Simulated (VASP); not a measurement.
# Lu3PbC (Pm-3m) in VASP: notebook

Runs on Lu3PbC. Level: LDA. Tasks: single point, relaxation of volume and atoms at fixed shape.

Everything below comes from runs of VASP 6.6.1. Logs are shortened: lines on timing, memory, paths and dates and some standing lists are left out, and cuts for length are marked.

## (1) The cell of the first run

The structure is cubic, space group Pm-3m (No. 221). The conventional cell has a = 4.661 Å, b = 4.661 Å, c = 4.661 Å, α = 90.00°, β = 90.00°, γ = 90.00°. Within 3.1 Å of Lu (site symmetry 4/mmm) lie 2 C at 2.33 Å. Within 4.3 Å of Pb (site symmetry m-3m) lie 12 Lu at 3.30 Å and 8 C at 4.04 Å. Within 3.1 Å of C (site symmetry m-3m) lie 6 Lu at 2.33 Å.

## (2) Single point, LDA

INCAR

```
ALGO = Normal
EDIFF = 1E-6
ENCUT = 520
GGA = CA
ISIF = 2
ISMEAR = 1
LASPH = True
LCHARG = False
LREAL = False
LWAVE = False
NBANDS = 54
NELM = 100
PREC = Accurate
SIGMA = 0.1
```

KPOINTS

```
k-points
0
Gamma
  6 6 6
```

POSCAR

```
Lu3PbC
1.0
    4.6610456218      0.0000000000      0.0000000000
    0.0000000000      4.6610456218      0.0000000000
    0.0000000000      0.0000000000      4.6610456218
Lu Pb C
3 1 1
Direct
    0.5000000000      0.0000000000      0.0000000000
    0.0000000000      0.5000000000      0.0000000000
    0.0000000000      0.0000000000      0.5000000000
    0.5000000000      0.5000000000      0.5000000000
    0.0000000000      0.0000000000      0.0000000000
```

Potentials or basis: VASP PAW PBE potentials, release 64 (Lu, Pb_d, C).

Run with:

```
cat potpaw_PBE.64/Lu/POTCAR potpaw_PBE.64/Pb_d/POTCAR potpaw_PBE.64/C/POTCAR > POTCAR
mpirun -np 1 vasp_std > vasp.out
```

OUTCAR:

```text
EDIFF = 1E-6
   ENCUT = 520
   GGA = CA
   ISIF = 2
   ISMEAR = 1
   LASPH = True
   LREAL = False
   NELM = 100
   PREC = Accurate

 ion  position               nearest neighbor table
   1  0.500  0.000  0.000-   5 2.33   5 2.33   4 3.30   2 3.30   3 3.30   4 3.30   2 3.30   4 3.30
                             4 3.30   2 3.30   3 3.30   3 3.30   3 3.30   2 3.30
   2  0.000  0.500  0.000-   5 2.33   5 2.33   4 3.30   1 3.30   3 3.30   4 3.30   1 3.30   3 3.30
                             3 3.30   3 3.30   1 3.30   4 3.30   4 3.30   1 3.30
   3  0.000  0.000  0.500-   5 2.33   5 2.33   4 3.30   1 3.30   1 3.30   2 3.30   2 3.30   2 3.30
                             4 3.30   2 3.30   1 3.30   4 3.30   1 3.30   4 3.30
   4  0.500  0.500  0.500-   1 3.30   2 3.30   3 3.30   1 3.30   2 3.30   1 3.30   3 3.30   1 3.30
                             2 3.30   3 3.30   2 3.30   3 3.30
   5  0.000  0.000  0.000-   1 2.33   2 2.33   3 2.33   3 2.33   2 2.33   1 2.33

  LATTYP: Found a simple cubic cell.
 ALAT       =     4.6610456218

  Lattice vectors:

 A1 = (   4.6610456218,   0.0000000000,   0.0000000000)
 A2 = (   0.0000000000,   4.6610456218,   0.0000000000)
 A3 = (   0.0000000000,   0.0000000000,   4.6610456218)

Analysis of symmetry for initial positions (statically):
=====================================================================
 Subroutine PRICEL returns:
 Original cell was already a primitive cell.

 Routine SETGRP: Setting up the symmetry group for a
 simple cubic supercell.

 Subroutine GETGRP returns: Found 48 space group operations
 (whereof 48 operations were pure point group operations)
 out of a pool of 48 trial point group operations.

The static configuration has the point symmetry O_h .

Analysis of symmetry for dynamics (positions and initial velocities):
=====================================================================
 Subroutine PRICEL returns:
 Original cell was already a primitive cell.

 Routine SETGRP: Setting up the symmetry group for a
 simple cubic supercell.

 Subroutine GETGRP returns: Found 48 space group operations
 (whereof 48 operations were pure point group operations)
 out of a pool of 48 trial point group operations.

The dynamic configuration has the point symmetry O_h .

 Subroutine INISYM returns: Found 48 space group operations
 (whereof 48 operations are pure point group operations),
 and found     1 'primitive' translations

----------------------------------------------------------------------------------------

                                     Primitive cell

  volume of cell :     101.2628

  direct lattice vectors                    reciprocal lattice vectors
     4.661045622  0.000000000  0.000000000     0.214544135  0.000000000  0.000000000
     0.000000000  4.661045622  0.000000000     0.000000000  0.214544135  0.000000000
     0.000000000  0.000000000  4.661045622     0.000000000  0.000000000  0.214544135

  length of vectors
     4.661045622  4.661045622  4.661045622     0.214544135  0.214544135  0.214544135

  position of ions in fractional coordinates (direct lattice)
     0.500000000  0.000000000  0.000000000
     0.000000000  0.500000000  0.000000000
     0.000000000  0.000000000  0.500000000
     0.500000000  0.500000000  0.500000000
     0.000000000  0.000000000  0.000000000

  ion indices of the primitive-cell ions
   primitive index   ion index
                 1           1
                 2           2
                 3           3
                 4           4
                 5           5

----------------------------------------------------------------------------------------

 KPOINTS: k-points

Automatic generation of k-mesh.
 Grid dimensions read from file:
 generate k-points for:    6    6    6

 Generating k-lattice:

  Cartesian coordinates                     Fractional coordinates (reciprocal lattice)
     0.035757356  0.000000000  0.000000000     0.166666667  0.000000000  0.000000000
     0.000000000  0.035757356  0.000000000     0.000000000  0.166666667  0.000000000
     0.000000000  0.000000000  0.035757356     0.000000000  0.000000000  0.166666667

  Length of vectors
     0.035757356  0.035757356  0.035757356

  Shift w.r.t. Gamma in fractional coordinates (k-lattice)
     0.000000000  0.000000000  0.000000000

 Subroutine IBZKPT returns following result:
 ===========================================

 Found     20 irreducible k-points:

 Following reciprocal coordinates:
            Coordinates               Weight
  0.000000  0.000000  0.000000      1.000000
  0.166667  0.000000  0.000000      6.000000
  0.333333  0.000000  0.000000      6.000000
  0.500000  0.000000  0.000000      3.000000
  0.166667  0.166667  0.000000     12.000000
  0.333333  0.166667  0.000000     24.000000
[... 12 lines left out ...]
  0.500000  0.500000  0.333333      6.000000
  0.500000  0.500000  0.500000      1.000000
   k-points           NKPTS =     20   k-points in BZ     NKDIM =     20   number of bands    NBANDS=     54
   number of dos      NEDOS =    301   number of ions     NIONS =      5
   total plane-waves  NPLWV =  46656
   dimension x,y,z NGX =    36 NGY =   36 NGZ =   36
   dimension x,y,z NGXF=    72 NGYF=   72 NGZF=   72
   ions per type =               3   1   1
   NGX,Y,Z   is equivalent  to a cutoff of  12.84, 12.84, 12.84 a.u.
   NGXF,Y,Z  is equivalent  to a cutoff of  25.68, 25.68, 25.68 a.u.
 SYSTEM =  unknown system
   PREC   = accura    normal or accurate (medium, high low for compatibility)
   ISTART =      0    job   : 0-new  1-cont  2-samecut
   ICHARG =      2    charge: 1-file 2-atom 10-const
   ISPIN  =      1    spin polarized calculation?
   LNONCOLLINEAR =      F non collinear calculations
   LSORBIT =      F    spin-orbit coupling
   LASPH  =      T    aspherical Exc in radial PAW
   ENCUT  =  520.0 eV  38.22 Ry    6.18 a.u.   8.67  8.67  8.67*2*pi/ulx,y,z
   NELM   =    100;   NELMIN=  2; NELMDL= -5     # of ELM steps
   EDIFF  = 0.1E-05   stopping-criterion for ELM
   LREAL  =      F    real-space projection
   EDIFFG = 0.1E-04   stopping-criterion for IOM
   NSW    =      0    number of steps for IOM
   IBRION =     -1    ionic relax: 0-MD 1-quasi-New 2-CG
   NFREE  =      0    steps in history (QN), initial steepest desc. (CG)
   ISIF   =      2    stress and relaxation
   ISYM   =      2    0-nonsym 1-usesym 2-fastsym
   POTIM  = 0.5000    time-step for ionic-motion
   TEBEG  =    0.0;   TEEND  =   0.0 temperature during run
   PSTRESS=    0.0 pullay stress
   NELECT =      93.0000    total number of electrons
   NUPDOWN=      -1.0000    fix difference up-down
   EMIN   =  10.00;   EMAX   =-10.00  energy-range for DOS
   EFERMI =   0.00;   METHOD = LEGACY
   ISMEAR =     1;   SIGMA  =   0.10  broadening in eV -4-tet -1-fermi 0-gaus
   EFERMI_NEDOS =   21; number of points for ismear=-14 and -15
   IALGO  =     38    algorithm
   IMIX   =      4    mixing-type and parameters
     AMIX     =   0.40;   BMIX     =  1.00
     AMIX_MAG =   1.60;   BMIX_MAG =  1.00
  volume/ion in A,a.u.               =      20.25       136.67
  Fermi-wavevector in a.u.,A,eV,Ry     =   1.591301  3.007124 34.453221  2.532240
  Thomas-Fermi vector in A             =   2.689863
   LORBIT       =      0    0 simple, 1 ext, 2 COOP (PROOUT), +10 PAW based schemes
   GGA     = CA    functional components
   LHFCALC =     F    Hartree Fock is set to
   AEXX    =    0.0000 exact exchange contribution
   IVDW    =     0    specifies the selected vdW correction
   LEPSILON=     F    determine dielectric tensor
   LRPA    =     F    only Hartree local field effects (RPA)
 non-spin polarized calculation
 Methfessel and Paxton  Order N= 1 SIGMA  =   0.10
  energy-cutoff  :      520.00
  volume of cell :      101.26
 maximum number of plane-waves:      2800
 NGX is ok and might be reduce to    36
   NGX = 17   NGY = 17   NGZ = 17

 number of electron      93.0000000 magnetization

 Free energy of the ion-electron system (eV)
  ---------------------------------------------------
  ext. energy  EPLUGINS =         0.00000000
  ---------------------------------------------------
  free energy    TOTEN  =       -33.14039504 eV

  energy without entropy =      -33.14075186  energy(sigma->0) =      -33.14051398

 E-fermi :   4.9445     XC(G=0): -11.9829

 val. band max:        4.8406557895   @ k =   0.3333   0.1667   0.0000
 cond. band min:       4.9584807083   @ k =   0.3333   0.1667   0.0000
 fundamental gap:      0.1178249188
 Fermi energy:         4.9444954830

 k-point     1 :       0.0000    0.0000    0.0000
  band No.  band energies     occupation
      1     -50.8714      2.00000
      2     -50.8102      2.00000
      3     -50.8102      2.00000
      4     -22.0768      2.00000
      5     -22.0768      2.00000
      6     -22.0768      2.00000
[... 46 lines left out ...]
     53       8.3350      0.00000
     54       8.3350      0.00000

 k-point     2 :       0.1667    0.0000    0.0000
  band No.  band energies     occupation
      1     -50.8678      2.00000
      2     -50.8138      2.00000
      3     -50.8101      2.00000
      4     -22.0561      2.00000
      5     -22.0561      2.00000
      6     -22.0487      2.00000
[... 46 lines left out ...]
     53       8.0346      0.00000
     54       8.6912      0.00000

 k-point     3 :       0.3333    0.0000    0.0000
  band No.  band energies     occupation
      1     -50.8584      2.00000
      2     -50.8231      2.00000
      3     -50.8101      2.00000
      4     -22.0054      2.00000
      5     -22.0054      2.00000
      6     -21.9742      2.00000
[... 46 lines left out ...]
     53       7.6405      0.00000
     54       8.6975      0.00000
[... 856 lines left out ...]
 k-point    19 :       0.5000    0.5000    0.3333
  band No.  band energies     occupation
      1     -50.8304      2.00000
      2     -50.8304      2.00000
      3     -50.8304      2.00000
      4     -22.1984      2.00000
      5     -22.0917      2.00000
      6     -22.0583      2.00000
[... 46 lines left out ...]
     53       8.2477      0.00000
     54       8.8128      0.00000

 k-point    20 :       0.5000    0.5000    0.5000
  band No.  band energies     occupation
      1     -50.8304      2.00000
      2     -50.8304      2.00000
      3     -50.8304      2.00000
      4     -22.2483      2.00000
      5     -22.0901      2.00000
      6     -22.0901      2.00000
[... 46 lines left out ...]
     53       8.0962      0.00000
     54       9.1151      0.00000

------------------------ aborting loop because EDIFF is reached ----------------------------------------

  FORCE on cell =-STRESS in cart. coord.  units (eV):
  Direction    XX          YY          ZZ          XY          YZ          ZX
  --------------------------------------------------------------------------------------
  -------------------------------------------------------------------------------------
  Total        0.4528774      0.4528774      0.4528774     -0.0000000     -0.0000000      0.0000000
  in kB        7.1654127      7.1654127      7.1654127     -0.0000000     -0.0000000      0.0000000
  external PRESSURE =       7.1654127 kB  Pullay stress =       0.0000000 kB

 VOLUME and BASIS-vectors are now :
 -----------------------------------------------------------------------------
  energy-cutoff  :      520.00
  volume of cell :      101.26
      direct lattice vectors                 reciprocal lattice vectors
     4.661045622  0.000000000  0.000000000     0.214544135  0.000000000  0.000000000
     0.000000000  4.661045622  0.000000000     0.000000000  0.214544135  0.000000000
     0.000000000  0.000000000  4.661045622     0.000000000  0.000000000  0.214544135

 POSITION                                       TOTAL-FORCE (eV/Angst)
 -----------------------------------------------------------------------------------
      2.33052      0.00000      0.00000         0.000000      0.000000      0.000000
      0.00000      2.33052      0.00000         0.000000      0.000000      0.000000
      0.00000      0.00000      2.33052         0.000000      0.000000      0.000000
      2.33052      2.33052      2.33052         0.000000      0.000000      0.000000
      0.00000      0.00000      0.00000         0.000000      0.000000      0.000000
 -----------------------------------------------------------------------------------
    total drift:                                0.000000      0.000000     -0.000000

  FREE ENERGIE OF THE ION-ELECTRON SYSTEM (eV)
  ---------------------------------------------------
  free  energy   TOTEN  =       -33.1403950422 eV

  energy  without entropy=      -33.1407518571  energy(sigma->0) =      -33.14051398
```

Run time: 46 s. Hardware: 1 thread of Intel Xeon 6975P-C (Granite Rapids), shared host; peak memory 0.24 GiB.

Results:

```yaml
Free_energy: -33.1404 eV
Pressure: 0.7 GPa
Band_gap_on_the_k_mesh: zero (an odd number of electrons rules out a gap without spin polarisation)
```

Levels at points of the mesh, in eV from the Fermi level:
```csv
k point,band 44,band 45,band 46,band 47,band 48,band 49
"(0.00, 0.00, 0.00)",-1.36,-1.36,-0.70,-0.70,-0.70,0.82
"(0.50, 0.00, 0.00)",-1.85,-1.59,-1.59,-0.26,0.21,1.44
"(0.50, 0.50, 0.00)",-2.45,-2.30,-2.15,0.95,1.32,1.32
"(0.50, 0.50, 0.50)",-2.07,-2.07,-2.07,0.79,0.79,0.79
```

Caveat: the PAW data sets were made with another functional, which shifts forces and pressure a little; spin-orbit coupling is left out, which moves the levels of the heavy elements.

## (3) Single point, LDA

This run uses another cell than the first one, of 20.66 Å³/atom.

INCAR

```
SYSTEM = Lu3PbC
ALGO = Normal
EDIFF = 1E-6
ENCUT = 520
GGA = CA
ISIF = 2
ISMEAR = 1
LASPH = .True.
LCHARG = .False.
LREAL = .False.
LWAVE = .False.
NBANDS = 54
NELM = 80
PREC = Accurate
SIGMA = 0.1
```

KPOINTS

```
k-points
0
Gamma
  6 6 6
  0 0 0
```

Edit POSCAR of step 2 so:

```diff
@@ -2,5 +2,5 @@
 1.0
-    4.6610456218      0.0000000000      0.0000000000
-    0.0000000000      4.6610456218      0.0000000000
-    0.0000000000      0.0000000000      4.6610456218
+    4.6919143732      0.0000000000      0.0000000000
+    0.0000000000      4.6919143732      0.0000000000
+    0.0000000000      0.0000000000      4.6919143732
 Lu Pb C
```

Potentials or basis: VASP PAW PBE potentials, release 64 (Lu, Pb_d, C).

Run with:

```
cat potpaw_PBE.64/Lu/POTCAR potpaw_PBE.64/Pb_d/POTCAR potpaw_PBE.64/C/POTCAR > POTCAR
mpirun -np 1 vasp_std > vasp.out
```

Wall time 50 s (1 thread of Intel Xeon 6975P-C (Granite Rapids), shared host); peak memory 0.24 GiB.

Results (log left out):

```
Free energy            : -33.1381 eV
Pressure               : -1.2 GPa
Band gap on the k mesh : zero (an odd number of electrons rules out a gap without spin polarisation)
```

Levels at points of the mesh, in eV from the Fermi level:
| k point | band 43 | band 44 | band 45 | band 46 | band 47 | band 48 | band 49 | band 50 |
| --- | --- | --- | --- | --- | --- | --- | --- | --- |
| (0.00, 0.00, 0.00) | -1.41 | -1.41 | -1.41 | -0.68 | -0.68 | -0.68 | 0.77 | 0.77 |
| (0.50, 0.00, 0.00) | -1.84 | -1.84 | -1.62 | -1.62 | -0.24 | 0.19 | 1.41 | 1.60 |
| (0.50, 0.50, 0.00) | -2.42 | -2.42 | -2.31 | -2.12 | 0.87 | 1.28 | 1.28 | 1.39 |
| (0.50, 0.50, 0.50) | -4.72 | -2.09 | -2.09 | -2.09 | 0.76 | 0.76 | 0.76 | 1.69 |

Caveat: the PAW data sets were made with another functional, which shifts forces and pressure a little; spin-orbit coupling is left out, which moves the levels of the heavy elements.

(Continued in part 2 of 2.)
